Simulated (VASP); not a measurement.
# Ga3Sn (Fm-3m) in VASP: a series of runs, part 2 of 2

VASP 6.6.1.

### Step 3. Single point, LDA

This run uses another cell than the first one, of 22.50 Å³/atom.

INCAR reads:

```
SYSTEM = Ga3Sn
PREC     = Accurate       ! precision mode
ENCUT    = 520            ! plane-wave cutoff, eV
EDIFF    = 1E-6           ! SCF threshold, eV
ISMEAR   = 1              ! smearing method
SIGMA    = 0.05           ! smearing width, eV
LREAL    = .False.        ! projectors in reciprocal space
LASPH    = .True.         ! aspherical terms in the spheres
NELM     = 100            ! most SCF steps
ALGO     = Normal         ! electronic algorithm
ISIF     = 2              ! what is computed and relaxed
LWAVE    = .False.        ! write WAVECAR
LCHARG   = .False.        ! write CHGCAR
GGA      = CA             ! functional
NBANDS   = 34             ! bands
```

KPOINTS reads:

```
Automatic mesh
0
Gamma
  6 6 6
  0 0 0
```

POSCAR reads:

```
Ga3Sn
1.0
    0.0000000000      3.5567123496      3.5567123496
    3.5567123496      0.0000000000      3.5567123496
    3.5567123496      3.5567123496      0.0000000000
Ga Sn
3 1
Direct
    0.2500000000      0.2500000000      0.2500000000
    0.7500000000      0.7500000000      0.7500000000
    0.5000000000      0.5000000000      0.5000000000
    0.0000000000      0.0000000000      0.0000000000
```

Potentials or basis: VASP PAW LDA potentials, release 64 (Ga_d, Sn_d).

On the command line:

```bash
$ cat potpaw_LDA.64/Ga_d/POTCAR potpaw_LDA.64/Sn_d/POTCAR > POTCAR
$ mpirun -np 1 vasp_std > vasp.out
```

OUTCAR:

```text
SYSTEM = Ga3Sn
   PREC = Accurate
   ENCUT = 520
   EDIFF = 1E-6
   ISMEAR = 1
   LREAL = .False.
   LASPH = .True.
   NELM = 100
   ISIF = 2
   GGA = CA

 ion  position               nearest neighbor table
   1  0.250  0.250  0.250-   4 3.08   4 3.08   4 3.08   4 3.08
   2  0.750  0.750  0.750-   4 3.08   4 3.08   4 3.08   4 3.08
   3  0.500  0.500  0.500-
   4  0.000  0.000  0.000-   1 3.08   2 3.08   2 3.08   2 3.08   2 3.08   1 3.08   1 3.08   1 3.08

  LATTYP: Found a face centered cubic cell.
 ALAT       =     7.1134246992

  Lattice vectors:

 A1 = (   0.0000000000,   3.5567123496,   3.5567123496)
 A2 = (   3.5567123496,   0.0000000000,   3.5567123496)
 A3 = (   3.5567123496,   3.5567123496,   0.0000000000)

Analysis of symmetry for initial positions (statically):
=====================================================================
 Subroutine PRICEL returns:
 Original cell was already a primitive cell.

 Routine SETGRP: Setting up the symmetry group for a
 face centered cubic supercell.

 Subroutine GETGRP returns: Found 48 space group operations
 (whereof 48 operations were pure point group operations)
 out of a pool of 48 trial point group operations.

The static configuration has the point symmetry O_h .

Analysis of symmetry for dynamics (positions and initial velocities):
=====================================================================
 Subroutine PRICEL returns:
 Original cell was already a primitive cell.

 Routine SETGRP: Setting up the symmetry group for a
 face centered cubic supercell.

 Subroutine GETGRP returns: Found 48 space group operations
 (whereof 48 operations were pure point group operations)
 out of a pool of 48 trial point group operations.

The dynamic configuration has the point symmetry O_h .

 Subroutine INISYM returns: Found 48 space group operations
 (whereof 48 operations are pure point group operations),
 and found     1 'primitive' translations

----------------------------------------------------------------------------------------

                                     Primitive cell

  volume of cell :      89.9863

  direct lattice vectors                    reciprocal lattice vectors
     0.000000000  3.556712350  3.556712350    -0.140579263  0.140579263  0.140579263
     3.556712350  0.000000000  3.556712350     0.140579263 -0.140579263  0.140579263
     3.556712350  3.556712350  0.000000000     0.140579263  0.140579263 -0.140579263

  length of vectors
     5.029950842  5.029950842  5.029950842     0.243490426  0.243490426  0.243490426

  position of ions in fractional coordinates (direct lattice)
     0.250000000  0.250000000  0.250000000
     0.750000000  0.750000000  0.750000000
     0.500000000  0.500000000  0.500000000
     0.000000000  0.000000000  0.000000000

  ion indices of the primitive-cell ions
   primitive index   ion index
                 1           1
                 2           2
                 3           3
                 4           4

----------------------------------------------------------------------------------------

 KPOINTS: Automatic mesh

Automatic generation of k-mesh.
 Grid dimensions read from file:
 generate k-points for:    6    6    6

 Generating k-lattice:

  Cartesian coordinates                     Fractional coordinates (reciprocal lattice)
    -0.023429877  0.023429877  0.023429877     0.166666667  0.000000000  0.000000000
     0.023429877 -0.023429877  0.023429877     0.000000000  0.166666667  0.000000000
     0.023429877  0.023429877 -0.023429877     0.000000000  0.000000000  0.166666667

  Length of vectors
     0.040581738  0.040581738  0.040581738

  Shift w.r.t. Gamma in fractional coordinates (k-lattice)
     0.000000000  0.000000000  0.000000000

 Subroutine IBZKPT returns following result:
 ===========================================

 Found     16 irreducible k-points:

 Following reciprocal coordinates:
            Coordinates               Weight
  0.000000  0.000000  0.000000      1.000000
  0.166667  0.000000  0.000000      8.000000
  0.333333  0.000000  0.000000      8.000000
  0.500000  0.000000  0.000000      4.000000
  0.166667  0.166667  0.000000      6.000000
  0.333333  0.166667  0.000000     24.000000
[... 8 lines left out ...]
 -0.333333  0.333333  0.166667     24.000000
 -0.333333  0.500000  0.166667     12.000000
   k-points           NKPTS =     16   k-points in BZ     NKDIM =     16   number of bands    NBANDS=     34
   number of dos      NEDOS =    301   number of ions     NIONS =      4
   total plane-waves  NPLWV =  64000
   dimension x,y,z NGX =    40 NGY =   40 NGZ =   40
   dimension x,y,z NGXF=    80 NGYF=   80 NGZF=   80
   ions per type =               3   1
   NGX,Y,Z   is equivalent  to a cutoff of  13.22, 13.22, 13.22 a.u.
   NGXF,Y,Z  is equivalent  to a cutoff of  26.44, 26.44, 26.44 a.u.
 SYSTEM =  Ga3Sn
   PREC   = accura    normal or accurate (medium, high low for compatibility)
   ISTART =      0    job   : 0-new  1-cont  2-samecut
   ICHARG =      2    charge: 1-file 2-atom 10-const
   ISPIN  =      1    spin polarized calculation?
   LNONCOLLINEAR =      F non collinear calculations
   LSORBIT =      F    spin-orbit coupling
   LASPH  =      T    aspherical Exc in radial PAW
   ENCUT  =  520.0 eV  38.22 Ry    6.18 a.u.   9.35  9.35  9.35*2*pi/ulx,y,z
   NELM   =    100;   NELMIN=  2; NELMDL= -5     # of ELM steps
   EDIFF  = 0.1E-05   stopping-criterion for ELM
   LREAL  =      F    real-space projection
   EDIFFG = 0.1E-04   stopping-criterion for IOM
   NSW    =      0    number of steps for IOM
   IBRION =     -1    ionic relax: 0-MD 1-quasi-New 2-CG
   NFREE  =      0    steps in history (QN), initial steepest desc. (CG)
   ISIF   =      2    stress and relaxation
   ISYM   =      2    0-nonsym 1-usesym 2-fastsym
   POTIM  = 0.5000    time-step for ionic-motion
   TEBEG  =    0.0;   TEEND  =   0.0 temperature during run
   PSTRESS=    0.0 pullay stress
   NELECT =      53.0000    total number of electrons
   NUPDOWN=      -1.0000    fix difference up-down
   EMIN   =  10.00;   EMAX   =-10.00  energy-range for DOS
   EFERMI =   0.00;   METHOD = LEGACY
   ISMEAR =     1;   SIGMA  =   0.05  broadening in eV -4-tet -1-fermi 0-gaus
   EFERMI_NEDOS =   21; number of points for ismear=-14 and -15
   IALGO  =     38    algorithm
   IMIX   =      4    mixing-type and parameters
     AMIX     =   0.40;   BMIX     =  1.00
     AMIX_MAG =   1.60;   BMIX_MAG =  1.00
  volume/ion in A,a.u.               =      22.50       151.81
  Fermi-wavevector in a.u.,A,eV,Ry     =   1.372276  2.593225 25.621684  1.883141
  Thomas-Fermi vector in A             =   2.497897
   LORBIT       =      0    0 simple, 1 ext, 2 COOP (PROOUT), +10 PAW based schemes
   GGA     = CA    functional components
   LHFCALC =     F    Hartree Fock is set to
   AEXX    =    0.0000 exact exchange contribution
   IVDW    =     0    specifies the selected vdW correction
   LEPSILON=     F    determine dielectric tensor
   LRPA    =     F    only Hartree local field effects (RPA)
 non-spin polarized calculation
 Methfessel and Paxton  Order N= 1 SIGMA  =   0.05
  energy-cutoff  :      520.00
  volume of cell :       89.99
 maximum number of plane-waves:      2452
 NGX is ok and might be reduce to    40
   NGX = 19   NGY = 19   NGZ = 19

 number of electron      53.0000025 magnetization

 Free energy of the ion-electron system (eV)
  ---------------------------------------------------
  ext. energy  EPLUGINS =         0.00000000
  ---------------------------------------------------
  free energy    TOTEN  =       -14.76107555 eV

  energy without entropy =      -14.76028819  energy(sigma->0) =      -14.76081310

 E-fermi :   5.6862     XC(G=0): -10.7480

 val. band max:        5.6612543787   @ k =  -0.3333   0.1667   0.0000
 cond. band min:       5.7022316491   @ k =  -0.1667   0.1667   0.0000
 fundamental gap:      0.0409772705
 Fermi energy:         5.6861766367

 k-point     1 :       0.0000    0.0000    0.0000
  band No.  band energies     occupation
      1     -15.8600      2.00000
      2     -15.8600      2.00000
      3     -15.8600      2.00000
      4     -15.8434      2.00000
      5     -15.8434      2.00000
      6      -9.5492      2.00000
[... 26 lines left out ...]
     33       6.4840     -0.00000
     34      10.6586      0.00000
[... 524 lines left out ...]
      4     -15.8443      2.00000
      5     -15.8419      2.00000
      6      -9.5575      2.00000
[... 26 lines left out ...]
     33      11.2435      0.00000
     34      11.3431      0.00000

------------------------ aborting loop because EDIFF is reached ----------------------------------------

  FORCE on cell =-STRESS in cart. coord.  units (eV):
  Direction    XX          YY          ZZ          XY          YZ          ZX
  --------------------------------------------------------------------------------------
  -------------------------------------------------------------------------------------
  Total       -3.4276952     -3.4276952     -3.4276952     -0.0000000      0.0000000      0.0000000
  in kB      -61.0290423    -61.0290423    -61.0290423     -0.0000000      0.0000000      0.0000000
  external PRESSURE =     -61.0290423 kB  Pullay stress =       0.0000000 kB

 VOLUME and BASIS-vectors are now :
 -----------------------------------------------------------------------------
  energy-cutoff  :      520.00
  volume of cell :       89.99
      direct lattice vectors                 reciprocal lattice vectors
     0.000000000  3.556712350  3.556712350    -0.140579263  0.140579263  0.140579263
     3.556712350  0.000000000  3.556712350     0.140579263 -0.140579263  0.140579263
     3.556712350  3.556712350  0.000000000     0.140579263  0.140579263 -0.140579263

 POSITION                                       TOTAL-FORCE (eV/Angst)
 -----------------------------------------------------------------------------------
      1.77836      1.77836      1.77836        -0.000000     -0.000000     -0.000000
      5.33507      5.33507      5.33507         0.000000     -0.000000      0.000000
      3.55671      3.55671      3.55671        -0.000000      0.000000     -0.000000
      0.00000      0.00000      0.00000        -0.000000      0.000000     -0.000000
 -----------------------------------------------------------------------------------
    total drift:                               -0.000000      0.000000      0.000000

  FREE ENERGIE OF THE ION-ELECTRON SYSTEM (eV)
  ---------------------------------------------------
  free  energy   TOTEN  =       -14.7610755546 eV

  energy  without entropy=      -14.7602881907  energy(sigma->0) =      -14.76081310
```

Wall time 68 s (1 thread of Intel Xeon Platinum 8375C at 2.90GHz (Ice Lake), shared host); peak memory 0.22 GiB.

Results:

| Item | Value |
| --- | --- |
| Free energy | -14.7611 eV |
| Pressure | -6.1 GPa |
| Band gap on the k mesh | zero (an odd number of electrons rules out a gap without spin polarisation) |

Caveat: the cell stands under tension; spin-orbit coupling is left out, which moves the levels of the heavy elements.

### Step 4. Single point, LDA

This run uses another cell than the first one, of 23.33 Å³/atom.

INCAR reads:

```
SYSTEM = Ga3Sn
  PREC = Accurate
  ENCUT = 520
  EDIFF = 1E-6
  ISMEAR = 1
  SIGMA = 0.05
  LREAL = .FALSE.
  LASPH = .TRUE.
  NELM = 100
  ALGO = Normal
  ISIF = 2
  LWAVE = .FALSE.
  LCHARG = .TRUE.
  GGA = CA
  LELF = .TRUE.
  LVHAR = .TRUE.
  NBANDS = 34
```

KPOINTS reads:

```
regular mesh
0
G
  6 6 6
  0 0 0
```

POSCAR reads:

```
Ga3Sn
1.0
    0.0000000000      3.6000911657      3.6000911657
    3.6000911657      0.0000000000      3.6000911657
    3.6000911657      3.6000911657      0.0000000000
Ga Sn
3 1
Direct
    0.2500000000      0.2500000000      0.2500000000
    0.7500000000      0.7500000000      0.7500000000
    0.5000000000      0.5000000000      0.5000000000
    0.0000000000      0.0000000000      0.0000000000
```

Potentials or basis: VASP PAW LDA potentials, release 64 (Ga_d, Sn_d).

On the command line:

```bash
$ cat potpaw_LDA.64/Ga_d/POTCAR potpaw_LDA.64/Sn_d/POTCAR > POTCAR
$ mpirun -np 1 vasp_std > vasp.out
```

OUTCAR:

```text
SYSTEM = Ga3Sn
   PREC = Accurate
   ENCUT = 520
   EDIFF = 1E-6
   ISMEAR = 1
   LREAL = .FALSE.
   LASPH = .TRUE.
   NELM = 100
   ISIF = 2
   GGA = CA

 ion  position               nearest neighbor table
   1  0.250  0.250  0.250-   4 3.12   4 3.12   4 3.12   4 3.12
   2  0.750  0.750  0.750-   4 3.12   4 3.12   4 3.12   4 3.12
   3  0.500  0.500  0.500-
   4  0.000  0.000  0.000-   2 3.12   2 3.12   2 3.12   1 3.12   2 3.12   1 3.12   1 3.12   1 3.12

  LATTYP: Found a face centered cubic cell.
 ALAT       =     7.2001823314

  Lattice vectors:

 A1 = (   0.0000000000,   3.6000911657,   3.6000911657)
 A2 = (   3.6000911657,   0.0000000000,   3.6000911657)
 A3 = (   3.6000911657,   3.6000911657,   0.0000000000)

Analysis of symmetry for initial positions (statically):
=====================================================================
 Subroutine PRICEL returns:
 Original cell was already a primitive cell.

 Routine SETGRP: Setting up the symmetry group for a
 face centered cubic supercell.

 Subroutine GETGRP returns: Found 48 space group operations
[... 159 lines left out ...]
  energy without entropy =      -14.62211542  energy(sigma->0) =      -14.62260264

 E-fermi :   5.3869     XC(G=0): -10.5746

 val. band max:        5.3609517076   @ k =  -0.3333   0.1667   0.0000
 cond. band min:       5.4008625650   @ k =  -0.1667   0.1667   0.0000
 fundamental gap:      0.0399108574
 Fermi energy:         5.3868974805

 k-point     1 :       0.0000    0.0000    0.0000
  band No.  band energies     occupation
      1     -16.1885      2.00000
      2     -16.1885      2.00000
      3     -16.1885      2.00000
      4     -16.1738      2.00000
      5     -16.1738      2.00000
      6      -9.8739      2.00000
[... 581 lines left out ...]
     33      10.7335      0.00000
     34      10.8102      0.00000

------------------------ aborting loop because EDIFF is reached ----------------------------------------

  FORCE on cell =-STRESS in cart. coord.  units (eV):
  Direction    XX          YY          ZZ          XY          YZ          ZX
  --------------------------------------------------------------------------------------
  -------------------------------------------------------------------------------------
  Total       -4.1453767     -4.1453767     -4.1453767     -0.0000000      0.0000000      0.0000000
  in kB      -71.1711680    -71.1711680    -71.1711680     -0.0000000      0.0000000      0.0000000
  external PRESSURE =     -71.1711680 kB  Pullay stress =       0.0000000 kB

 VOLUME and BASIS-vectors are now :
 -----------------------------------------------------------------------------
  energy-cutoff  :      520.00
  volume of cell :       93.32
      direct lattice vectors                 reciprocal lattice vectors
     0.000000000  3.600091166  3.600091166    -0.138885372  0.138885372  0.138885372
     3.600091166  0.000000000  3.600091166     0.138885372 -0.138885372  0.138885372
     3.600091166  3.600091166  0.000000000     0.138885372  0.138885372 -0.138885372

 POSITION                                       TOTAL-FORCE (eV/Angst)
 -----------------------------------------------------------------------------------
      1.80005      1.80005      1.80005        -0.000000     -0.000000     -0.000000
      5.40014      5.40014      5.40014         0.000000      0.000000      0.000000
      3.60009      3.60009      3.60009        -0.000000      0.000000     -0.000000
      0.00000      0.00000      0.00000        -0.000000      0.000000     -0.000000
 -----------------------------------------------------------------------------------
    total drift:                               -0.000000      0.000000      0.000000

  FREE ENERGIE OF THE ION-ELECTRON SYSTEM (eV)
  ---------------------------------------------------
  free  energy   TOTEN  =       -14.6228462593 eV

  energy  without entropy=      -14.6221154161  energy(sigma->0) =      -14.62260264
```

OSZICAR:

```text
N       E                     dE             d eps       ncg     rms          rms(c)
DAV:   1     0.395944322215E+03    0.39594E+03   -0.25687E+04  1112   0.266E+03
DAV:   2     0.387512185021E+02   -0.35719E+03   -0.35108E+03  1096   0.547E+02
DAV:   3    -0.126838436999E+02   -0.51435E+02   -0.50855E+02  1280   0.169E+02
DAV:   4    -0.146474282667E+02   -0.19636E+01   -0.19527E+01  1232   0.354E+01
DAV:   5    -0.147180308601E+02   -0.70603E-01   -0.70588E-01  1656   0.655E+00    0.184E+00
DAV:   6    -0.146437068368E+02    0.74324E-01   -0.13809E-01  1384   0.441E+00    0.954E-01
DAV:   7    -0.146245578107E+02    0.19149E-01   -0.47475E-02  1460   0.241E+00    0.215E-01
DAV:   8    -0.146228811959E+02    0.16766E-02   -0.47860E-03  1192   0.199E+00    0.417E-02
DAV:   9    -0.146228249467E+02    0.56249E-04   -0.87519E-04  1438   0.602E-01    0.149E-02
DAV:  10    -0.146228361851E+02   -0.11238E-04   -0.19757E-04  1726   0.217E-01    0.757E-03
DAV:  11    -0.146228468945E+02   -0.10709E-04   -0.11956E-04  1268   0.171E-01    0.428E-03
DAV:  12    -0.146228462593E+02    0.63521E-06   -0.91783E-06  1056   0.124E-01
   1 F= -.14622846E+02 E0= -.14622603E+02  d E =-.730843E-03
```

It took 58 s on 1 thread of Intel Xeon Platinum 8375C at 2.90GHz (Ice Lake), shared host; peak memory 0.21 GiB.

What came out:

```yaml
Free_energy: -14.6228 eV
Pressure: -7.1 GPa
Band_gap_on_the_k_mesh: zero (an odd number of electrons rules out a gap without spin polarisation)
```

Caveat: the cell stands under tension; spin-orbit coupling is left out, which moves the levels of the heavy elements.

### Step 5. Overview

| cell | gap on the mesh (eV) | pressure (GPa) |
| --- | --- | --- |
| a = 4.967 Å, angles 60.0°, 4 atoms | none | -4.8 |
| a = 5.030 Å, angles 60.0°, 4 atoms | none | -6.1 |
| a = 5.091 Å, angles 60.0°, 4 atoms | none | -7.1 |

Alike in all rows: task single point; level LDA; potentials or basis VASP PAW LDA potentials, release 64 (Ga_d, Sn_d); no spin polarisation; k mesh 6 × 6 × 6; cutoff (eV) 520; smearing methfessel-paxton 0.05 eV.

Caveats: the cell stands under tension; spin-orbit coupling is left out, which moves the levels of the heavy elements.

Total energies depend on the potentials used, so only differences within one code and one set of settings carry meaning.
